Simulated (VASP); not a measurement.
# GaGeTe (R-3m) in VASP: reference runs

How does GaGeTe come out in PBEsol? The cell is run as given.

All numbers are computed with VASP 6.6.1; they aren't measurements. Logs are shortened: lines on timing, memory, paths and dates and some standing lists are left out, and cuts for length are marked.

**1. The structure**

Symmetry: R-3m, No. 166, trigonal system. The conventional cell has a = 4.072 Å, b = 4.072 Å, c = 36.015 Å, α = 90.00°, β = 90.00°, γ = 120.00°. Te (site symmetry 3m) is surrounded by 3 Ga at 2.67 Å. Around Ge (site symmetry 3m) lie 1 Ga at 2.44 Å and 3 Ge at 2.48 Å. Around Ga (site symmetry 3m) lie 1 Ge at 2.44 Å and 3 Te at 2.67 Å.

The cell is a database's computed one.

**2. Single point, PBEsol**

INCAR reads:

```
SYSTEM = GaGeTe
ALGO = Normal ; EDIFF = 1E-7
ENCUT = 520 ; GGA = PS
ISIF = 2 ; ISMEAR = -1
KPAR = 2 ; LASPH = .TRUE.
LCHARG = .FALSE. ; LREAL = .FALSE.
LWAVE = .FALSE. ; NBANDS = 42
NELM = 80 ; PREC = Accurate
SIGMA = 0.05
```

KPOINTS reads:

```
k-points
0
G
  8 8 8
  0 0 0
```

POSCAR reads:

```
GaGeTe
1.0
    2.0360825463      1.1755328062     12.0049082522
   -2.0360825463      1.1755328062     12.0049082522
    0.0000000000     -2.3510656124     12.0049082522
Te Ge Ga
2 2 2
Direct
    0.8863652500      0.8863652500      0.8863652500
    0.1136347500      0.1136347500      0.1136347500
    0.6777631300      0.6777631300      0.6777631300
    0.3222368700      0.3222368700      0.3222368700
    0.7454070300      0.7454070300      0.7454070300
    0.2545929700      0.2545929700      0.2545929700
```

Potentials or basis: VASP PAW PBE potentials, release 64 (Te, Ge_d, Ga_d).

On the command line:

```bash
cat potpaw_PBE.64/Te/POTCAR potpaw_PBE.64/Ge_d/POTCAR potpaw_PBE.64/Ga_d/POTCAR > POTCAR
mpirun -np 2 vasp_std > vasp.out
```

OUTCAR:

```text
SYSTEM = GaGeTe
   EDIFF = 1E-7
   ENCUT = 520
   GGA = PS
   ISIF = 2
   ISMEAR = -1
   LASPH = .TRUE.
   LREAL = .FALSE.
   NELM = 80
   PREC = Accurate

 ion  position               nearest neighbor table
   1  0.886  0.886  0.886-   6 2.67   6 2.67   6 2.67
   2  0.114  0.114  0.114-   5 2.67   5 2.67   5 2.67
   3  0.678  0.678  0.678-   5 2.44   4 2.48   4 2.48   4 2.48
   4  0.322  0.322  0.322-   6 2.44   3 2.48   3 2.48   3 2.48
   5  0.745  0.745  0.745-   3 2.44   2 2.67   2 2.67   2 2.67
   6  0.255  0.255  0.255-   4 2.44   1 2.67   1 2.67   1 2.67

  LATTYP: Found a trigonal (rhomboedric) cell.
 ALAT       =    12.2329608704
 COS(alpha) =     0.9445938996

  Lattice vectors:

 A1 = (   2.0360825463,   1.1755328062,  12.0049082522)
 A2 = (  -2.0360825463,   1.1755328062,  12.0049082522)
 A3 = (   0.0000000000,  -2.3510656124,  12.0049082522)

Analysis of symmetry for initial positions (statically):
=====================================================================
 Subroutine PRICEL returns:
 Original cell was already a primitive cell.

 Routine SETGRP: Setting up the symmetry group for a
 trigonal (rhombohedral) supercell.

 Subroutine GETGRP returns: Found 12 space group operations
 (whereof 12 operations were pure point group operations)
 out of a pool of 12 trial point group operations.

The static configuration has the point symmetry D_3d.

Analysis of symmetry for dynamics (positions and initial velocities):
=====================================================================
 Subroutine PRICEL returns:
 Original cell was already a primitive cell.

 Routine SETGRP: Setting up the symmetry group for a
 trigonal (rhombohedral) supercell.

 Subroutine GETGRP returns: Found 12 space group operations
 (whereof 12 operations were pure point group operations)
 out of a pool of 12 trial point group operations.

The dynamic configuration has the point symmetry D_3d.

 Subroutine INISYM returns: Found 12 space group operations
 (whereof 12 operations are pure point group operations),
 and found     1 'primitive' translations

----------------------------------------------------------------------------------------

                                     Primitive cell

  volume of cell :     172.4012

  direct lattice vectors                    reciprocal lattice vectors
     2.036082546  1.175532806 12.004908252     0.245569612  0.141779681  0.027766421
    -2.036082546  1.175532806 12.004908252    -0.245569612  0.141779681  0.027766421
     0.000000000 -2.351065612 12.004908252     0.000000000 -0.283559363  0.027766421

  length of vectors
    12.232960870 12.232960870 12.232960870     0.284915577  0.284915577  0.284915577

  position of ions in fractional coordinates (direct lattice)
     0.886365250  0.886365250  0.886365250
     0.113634750  0.113634750  0.113634750
     0.677763130  0.677763130  0.677763130
     0.322236870  0.322236870  0.322236870
     0.745407030  0.745407030  0.745407030
     0.254592970  0.254592970  0.254592970

  ion indices of the primitive-cell ions
   primitive index   ion index
                 1           1
                 2           2
                 3           3
                 4           4
                 5           5
                 6           6

----------------------------------------------------------------------------------------

 KPOINTS: k-points

Automatic generation of k-mesh.
 Grid dimensions read from file:
 generate k-points for:    8    8    8

 Generating k-lattice:

  Cartesian coordinates                     Fractional coordinates (reciprocal lattice)
     0.030696201  0.017722460  0.003470803     0.125000000  0.000000000  0.000000000
    -0.030696201  0.017722460  0.003470803     0.000000000  0.125000000  0.000000000
     0.000000000 -0.035444920  0.003470803     0.000000000  0.000000000  0.125000000

  Length of vectors
     0.035614447  0.035614447  0.035614447

  Shift w.r.t. Gamma in fractional coordinates (k-lattice)
     0.000000000  0.000000000  0.000000000

 Subroutine IBZKPT returns following result:
 ===========================================

 Found     65 irreducible k-points:

 Following reciprocal coordinates:
            Coordinates               Weight
  0.000000  0.000000  0.000000      1.000000
  0.125000  0.000000  0.000000      6.000000
  0.250000  0.000000  0.000000      6.000000
  0.375000  0.000000  0.000000      6.000000
  0.500000  0.000000  0.000000      3.000000
  0.125000  0.125000  0.000000      6.000000
[... 16 lines left out ...]
  0.250000  0.125000  0.125000      6.000000
  0.375000  0.125000  0.125000      6.000000
 [... further k-points ...]
   k-points           NKPTS =     65   k-points in BZ     NKDIM =     65   number of bands    NBANDS=     42
   number of dos      NEDOS =    301   number of ions     NIONS =      6
   total plane-waves  NPLWV = 884736
   dimension x,y,z NGX =    96 NGY =   96 NGZ =   96
   dimension x,y,z NGXF=   192 NGYF=  192 NGZF=  192
   ions per type =               2   2   2
   NGX,Y,Z   is equivalent  to a cutoff of  13.05, 13.05, 13.05 a.u.
   NGXF,Y,Z  is equivalent  to a cutoff of  26.09, 26.09, 26.09 a.u.
 SYSTEM =  GaGeTe
   PREC   = accura    normal or accurate (medium, high low for compatibility)
   ISTART =      0    job   : 0-new  1-cont  2-samecut
   ICHARG =      2    charge: 1-file 2-atom 10-const
   ISPIN  =      1    spin polarized calculation?
   LNONCOLLINEAR =      F non collinear calculations
   LSORBIT =      F    spin-orbit coupling
   LASPH  =      T    aspherical Exc in radial PAW
   ENCUT  =  520.0 eV  38.22 Ry    6.18 a.u.  22.75 22.75 22.75*2*pi/ulx,y,z
   NELM   =     80;   NELMIN=  2; NELMDL= -5     # of ELM steps
   EDIFF  = 0.1E-06   stopping-criterion for ELM
   LREAL  =      F    real-space projection
   EDIFFG = 0.1E-05   stopping-criterion for IOM
   NSW    =      0    number of steps for IOM
   IBRION =     -1    ionic relax: 0-MD 1-quasi-New 2-CG
   NFREE  =      0    steps in history (QN), initial steepest desc. (CG)
   ISIF   =      2    stress and relaxation
   ISYM   =      2    0-nonsym 1-usesym 2-fastsym
   POTIM  = 0.5000    time-step for ionic-motion
   TEBEG  =    0.0;   TEEND  =   0.0 temperature during run
   PSTRESS=    0.0 pullay stress
   NELECT =      66.0000    total number of electrons
   NUPDOWN=      -1.0000    fix difference up-down
   EMIN   =  10.00;   EMAX   =-10.00  energy-range for DOS
   EFERMI =   0.00;   METHOD = LEGACY
   ISMEAR =    -1;   SIGMA  =   0.05  broadening in eV -4-tet -1-fermi 0-gaus
   EFERMI_NEDOS =   21; number of points for ismear=-14 and -15
   IALGO  =     38    algorithm
   IMIX   =      4    mixing-type and parameters
     AMIX     =   0.40;   BMIX     =  1.00
     AMIX_MAG =   1.60;   BMIX_MAG =  1.00
  volume/ion in A,a.u.               =      28.73       193.90
  Fermi-wavevector in a.u.,A,eV,Ry     =   1.188710  2.246337 19.225473  1.413032
  Thomas-Fermi vector in A             =   2.324834
   LORBIT       =      0    0 simple, 1 ext, 2 COOP (PROOUT), +10 PAW based schemes
   GGA     = PS    functional components
   LHFCALC =     F    Hartree Fock is set to
   AEXX    =    0.0000 exact exchange contribution
   IVDW    =     0    specifies the selected vdW correction
   LEPSILON=     F    determine dielectric tensor
   LRPA    =     F    only Hartree local field effects (RPA)
 non-spin polarized calculation
  energy-cutoff  :      520.00
  volume of cell :      172.40
 maximum number of plane-waves:      4678
 NGX is ok and might be reduce to    96
   NGX = 45   NGY = 45   NGZ = 45

 number of electron      66.0000009 magnetization

 Free energy of the ion-electron system (eV)
  ---------------------------------------------------
  ext. energy  EPLUGINS =         0.00000000
  ---------------------------------------------------
  free energy    TOTEN  =       -24.85268555 eV

  energy without entropy =      -24.85247448  energy(sigma->0) =      -24.85258001

 E-fermi :   4.3297     XC(G=0):  -9.1606

 val. band max:        4.2255407673   @ k =   0.5000   0.5000   0.5000
 cond. band min:       4.4420889460   @ k =   0.5000   0.5000   0.5000
 fundamental gap:      0.2165481786
 Fermi energy:         4.3297214463

 k-point     1 :       0.0000    0.0000    0.0000
  band No.  band energies     occupation
      1     -20.3512      2.00000
      2     -20.3512      2.00000
      3     -20.2876      2.00000
      4     -20.2876      2.00000
      5     -20.2416      2.00000
      6     -20.2148      2.00000
[... 34 lines left out ...]
     41       8.2148      0.00000
     42       8.2148      0.00000

 k-point     2 :       0.1250    0.0000    0.0000
  band No.  band energies     occupation
      1     -20.3561      2.00000
      2     -20.3535      2.00000
      3     -20.2828      2.00000
      4     -20.2785      2.00000
      5     -20.2448      2.00000
      6     -20.2111      2.00000
[... 34 lines left out ...]
     41       8.1622      0.00000
     42       8.8277      0.00000

 k-point     3 :       0.2500    0.0000    0.0000
  band No.  band energies     occupation
      1     -20.3642      2.00000
      2     -20.3539      2.00000
      3     -20.2802      2.00000
      4     -20.2602      2.00000
      5     -20.2539      2.00000
      6     -20.1975      2.00000
[... 34 lines left out ...]
     41       8.8565      0.00000
     42       9.5141      0.00000

 k-point     4 :       0.3750    0.0000    0.0000
  band No.  band energies     occupation
      1     -20.3693      2.00000
      2     -20.3471      2.00000
      3     -20.2911      2.00000
      4     -20.2629      2.00000
      5     -20.2439      2.00000
      6     -20.1765      2.00000
[... 844 lines left out ...]
     41       8.2214      0.00000
     42       8.2214      0.00000

 k-point    23 :       0.2500    0.1250    0.1250
  band No.  band energies     occupation
      1     -20.3561      2.00000
      2     -20.3535      2.00000
      3     -20.2828      2.00000
      4     -20.2785      2.00000
      5     -20.2448      2.00000
      6     -20.2111      2.00000
[... 34 lines left out ...]
     41       8.1535      0.00000
     42       8.8475      0.00000

 k-point    24 :       0.3750    0.1250    0.1250
  band No.  band energies     occupation
      1     -20.3642      2.00000
      2     -20.3539      2.00000
      3     -20.2802      2.00000
      4     -20.2602      2.00000
      5     -20.2539      2.00000
      6     -20.1975      2.00000
[... 34 lines left out ...]
     41       8.8982      0.00000
     42       9.4908      0.00000

 [... further k-points ...]

------------------------ aborting loop because EDIFF is reached ----------------------------------------

  FORCE on cell =-STRESS in cart. coord.  units (eV):
  Direction    XX          YY          ZZ          XY          YZ          ZX
  --------------------------------------------------------------------------------------
  -------------------------------------------------------------------------------------
  Total       -0.6669706     -0.6669706     -0.4004290      0.0000000     -0.0000000      0.0000000
  in kB       -6.1983637     -6.1983637     -3.7213106      0.0000000     -0.0000000      0.0000000
  external PRESSURE =      -5.3726793 kB  Pullay stress =       0.0000000 kB

 VOLUME and BASIS-vectors are now :
 -----------------------------------------------------------------------------
  energy-cutoff  :      520.00
  volume of cell :      172.40
      direct lattice vectors                 reciprocal lattice vectors
     2.036082546  1.175532806 12.004908252     0.245569612  0.141779681  0.027766421
    -2.036082546  1.175532806 12.004908252    -0.245569612  0.141779681  0.027766421
     0.000000000 -2.351065612 12.004908252     0.000000000 -0.283559363  0.027766421

 POSITION                                       TOTAL-FORCE (eV/Angst)
 -----------------------------------------------------------------------------------
      0.00000      0.00000     31.92220         0.000000     -0.000000     -0.047359
      0.00000      0.00000      4.09252         0.000000      0.000000      0.047359
      0.00000      0.00000     24.40945         0.000000      0.000000     -0.024826
      0.00000      0.00000     11.60527         0.000000     -0.000000      0.024826
      0.00000      0.00000     26.84563         0.000000     -0.000000     -0.031868
      0.00000      0.00000      9.16910         0.000000      0.000000      0.031868
 -----------------------------------------------------------------------------------
    total drift:                               -0.000000      0.000000     -0.000000

  FREE ENERGIE OF THE ION-ELECTRON SYSTEM (eV)
  ---------------------------------------------------
  free  energy   TOTEN  =       -24.8526855514 eV

  energy  without entropy=      -24.8524744755  energy(sigma->0) =      -24.85258001
```

Run time: 45 min. Hardware: 2 MPI ranks of Intel Xeon Platinum 8559C (Emerald Rapids), shared host; peak memory 1.8 GiB.

What came out:

```yaml
Free_energy: -24.8527 eV
Pressure: -0.5 GPa
Largest_force: 0.047 eV/Å
Band_gap_on_the_k_mesh: 0.22 eV, direct
```

Forces on the atoms (eV/Å):
```
Te   0.000  0.000 -0.047
Te   0.000  0.000  0.047
Ge   0.000  0.000 -0.025
Ge   0.000  0.000  0.025
Ga   0.000  0.000 -0.032
Ga   0.000  0.000  0.032
```

Stress tensor (GPa, compression positive):
```
-0.62  0.00  0.00
 0.00 -0.62  0.00
 0.00  0.00 -0.37
```

Levels at points of the mesh, in eV from the valence-band top:
| k point | band 29 | band 30 | band 31 | band 32 | band 33 | band 34 | band 35 | band 36 | band 37 | band 38 |
| --- | --- | --- | --- | --- | --- | --- | --- | --- | --- | --- |
| (0.00, 0.00, 0.00) | -1.12 | -1.12 | -1.04 | -0.62 | -0.62 | 0.43 | 1.17 | 1.52 | 2.66 | 2.66 |
| (0.50, 0.00, 0.00) | -2.80 | -2.68 | -2.53 | -1.88 | -1.75 | 0.90 | 1.11 | 1.23 | 1.83 | 2.92 |
| (0.50, 0.50, 0.00) | -2.74 | -2.54 | -2.43 | -1.93 | -1.52 | 0.51 | 1.13 | 1.20 | 1.62 | 3.26 |
| (0.50, 0.50, 0.50) | -1.19 | -1.19 | -0.61 | -0.61 | 0.00 | 0.22 | 0.76 | 1.50 | 2.68 | 2.68 |

Caveat: the PAW data sets were made with another functional, which shifts forces and pressure a little; spin-orbit coupling is left out, which moves the levels of the heavy elements. A k mesh can miss the band edges.
